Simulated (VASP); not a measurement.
# Zn2SeS (P-4m2) in VASP: a series of runs, part 2 of 2

VASP 6.6.1. Earlier steps stand in the parts before.

**3. Single point, LDA**

Input file INCAR:

```
SYSTEM = Zn2SeS
ALGO = Normal
EDIFF = 1E-6
ENCUT = 500
GGA = CA
GGA_COMPAT = .FALSE.
ISIF = 2
ISMEAR = 0
LASPH = .TRUE.
LCHARG = .TRUE.
LELF = .TRUE.
LREAL = .FALSE.
LVHAR = .TRUE.
LWAVE = .FALSE.
NBANDS = 26
NELM = 120
PREC = Accurate
SIGMA = 0.01
```

Input file KPOINTS:

```
k-points
0
G
  4 4 2
  0 0 0
```

Input file POSCAR:

```
Zn2SeS
1.0
    3.9092870000      0.0000000000      0.0000000000
    0.0000000000      3.9092870000      0.0000000000
    0.0000000000      0.0000000000      5.5221150000
Zn Se S
2 1 1
Direct
    0.5000000000      0.0000000000      0.7630640000
    0.0000000000      0.5000000000      0.2369360000
    0.0000000000      0.0000000000      0.5000000000
    0.5000000000      0.5000000000      0.0000000000
```

Potentials or basis: VASP PAW LDA potentials, release 64 (Zn, Se, S).

Launch:

```console
cat potpaw_LDA.64/Zn/POTCAR potpaw_LDA.64/Se/POTCAR potpaw_LDA.64/S/POTCAR > POTCAR
mpirun -np 1 vasp_std > vasp.out
```

OUTCAR:

```text
SYSTEM = Zn2SeS
   EDIFF = 1E-6
   ENCUT = 500
   GGA = CA
   ISIF = 2
   ISMEAR = 0
   LASPH = .TRUE.
   LREAL = .FALSE.
   NELM = 120
   PREC = Accurate

 ion  position               nearest neighbor table
   1  0.500  0.000  0.763-   4 2.35   4 2.35   3 2.44   3 2.44
   2  0.000  0.500  0.237-   4 2.35   4 2.35   3 2.44   3 2.44
   3  0.000  0.000  0.500-   1 2.44   2 2.44   2 2.44   1 2.44
   4  0.500  0.500  0.000-   1 2.35   2 2.35   1 2.35   2 2.35

  LATTYP: Found a simple tetragonal cell.
 ALAT       =     3.9092870000
 C/A-ratio  =     1.4125632117

  Lattice vectors:

 A1 = (   3.9092870000,   0.0000000000,   0.0000000000)
 A2 = (   0.0000000000,   3.9092870000,   0.0000000000)
 A3 = (   0.0000000000,   0.0000000000,   5.5221150000)

Analysis of symmetry for initial positions (statically):
=====================================================================
 Subroutine PRICEL returns:
 Original cell was already a primitive cell.

 Routine SETGRP: Setting up the symmetry group for a
[... 156 lines left out ...]
  free energy    TOTEN  =       -15.44565774 eV

  energy without entropy =      -15.44565774  energy(sigma->0) =      -15.44565774

 E-fermi :   1.9093     XC(G=0):  -9.8881

 val. band max:        1.8160339741   @ k =   0.0000   0.0000   0.0000
 cond. band min:       3.2075512755   @ k =   0.0000   0.0000   0.0000
 fundamental gap:      1.3915173013
 Fermi energy:         1.9092512961

 k-point     1 :       0.0000    0.0000    0.0000
  band No.  band energies     occupation
      1     -11.4635      2.00000
      2     -10.2817      2.00000
      3      -4.8876      2.00000
      4      -4.8645      2.00000
      5      -4.8645      2.00000
      6      -4.8175      2.00000
[... 337 lines left out ...]
     25       9.5913      0.00000
     26       9.5913      0.00000

------------------------ aborting loop because EDIFF is reached ----------------------------------------

  FORCE on cell =-STRESS in cart. coord.  units (eV):
  Direction    XX          YY          ZZ          XY          YZ          ZX
  --------------------------------------------------------------------------------------
  -------------------------------------------------------------------------------------
  Total       -1.6628418     -1.6628418     -1.8799632      0.0000000      0.0000000      0.0000000
  in kB      -31.5690097    -31.5690097    -35.6910544      0.0000000      0.0000000      0.0000000
  external PRESSURE =     -32.9430246 kB  Pullay stress =       0.0000000 kB

 VOLUME and BASIS-vectors are now :
 -----------------------------------------------------------------------------
  energy-cutoff  :      500.00
  volume of cell :       84.39
      direct lattice vectors                 reciprocal lattice vectors
     3.909287000  0.000000000  0.000000000     0.255801122  0.000000000  0.000000000
     0.000000000  3.909287000  0.000000000     0.000000000  0.255801122  0.000000000
     0.000000000  0.000000000  5.522115000     0.000000000  0.000000000  0.181090035

 POSITION                                       TOTAL-FORCE (eV/Angst)
 -----------------------------------------------------------------------------------
      1.95464      0.00000      4.21373         0.000000     -0.000000     -0.004024
      0.00000      1.95464      1.30839        -0.000000     -0.000000      0.004024
      0.00000      0.00000      2.76106         0.000000     -0.000000      0.000000
      1.95464      1.95464      0.00000         0.000000      0.000000      0.000000
 -----------------------------------------------------------------------------------
    total drift:                                0.000000      0.000000     -0.000000

  FREE ENERGIE OF THE ION-ELECTRON SYSTEM (eV)
  ---------------------------------------------------
  free  energy   TOTEN  =       -15.4456577364 eV

  energy  without entropy=      -15.4456577364  energy(sigma->0) =      -15.44565774
```

stdout:

```text
POSCAR found type information on POSCAR ZnSeS
 POSCAR found :  3 types and       4 ions
 scaLAPACK will be used
 LDA part: xc-table for (Slater(with rela. corr.)+CA(PZ))
 , standard interpolation
 POSCAR, INCAR and KPOINTS ok, starting setup
 FFT: planning ... GRIDC
 FFT: planning ... GRID_SOFT
 FFT: planning ... GRID
 WAVECAR not read
 entering main loop
```

Wall time 16 s (1 thread of Intel Xeon 8481C, shared host); peak memory 0.17 GiB.

Results:

```
Free energy            : -15.4457 eV
Pressure               : -3.3 GPa
Largest force          : 0.004 eV/Å
Band gap on the k mesh : 1.39 eV
```

Forces in eV/Å, atoms in the order of the input:
```
Zn   0.000  0.000 -0.004
Zn   0.000  0.000  0.004
Se   0.000  0.000  0.000
S    0.000  0.000  0.000
```

Stress tensor (GPa, compression positive):
```
-3.16  0.00  0.00
 0.00 -3.16  0.00
 0.00  0.00 -3.57
```

Levels at points of the mesh, in eV from the valence-band top:
```tsv
k point	band 14	band 15	band 16	band 17	band 18	band 19	band 20	band 21	band 22	band 23
(0.00, 0.00, 0.00)	-2.35	-2.35	-0.06	0.00	0.00	1.39	2.95	3.51	5.92	5.92
(0.50, 0.00, 0.00)	-4.11	-2.67	-2.61	-1.34	-0.62	4.04	4.51	5.95	6.39	6.91
(0.50, 0.50, 0.00)	-4.84	-2.51	-2.28	-2.28	-2.08	2.68	3.15	3.55	3.55	10.21
(0.00, 0.00, 0.50)	-2.85	-1.67	-1.67	-0.98	-0.98	3.77	3.83	4.17	4.33	8.09
(0.50, 0.00, 0.50)	-5.29	-1.30	-0.98	-0.89	-0.56	2.56	2.80	6.31	6.35	6.58
(0.50, 0.50, 0.50)	-4.80	-2.93	-2.86	-2.86	-2.74	5.33	5.44	5.62	5.62	7.19
```

Caveat: the k points lie up to 0.57 Å⁻¹ apart.
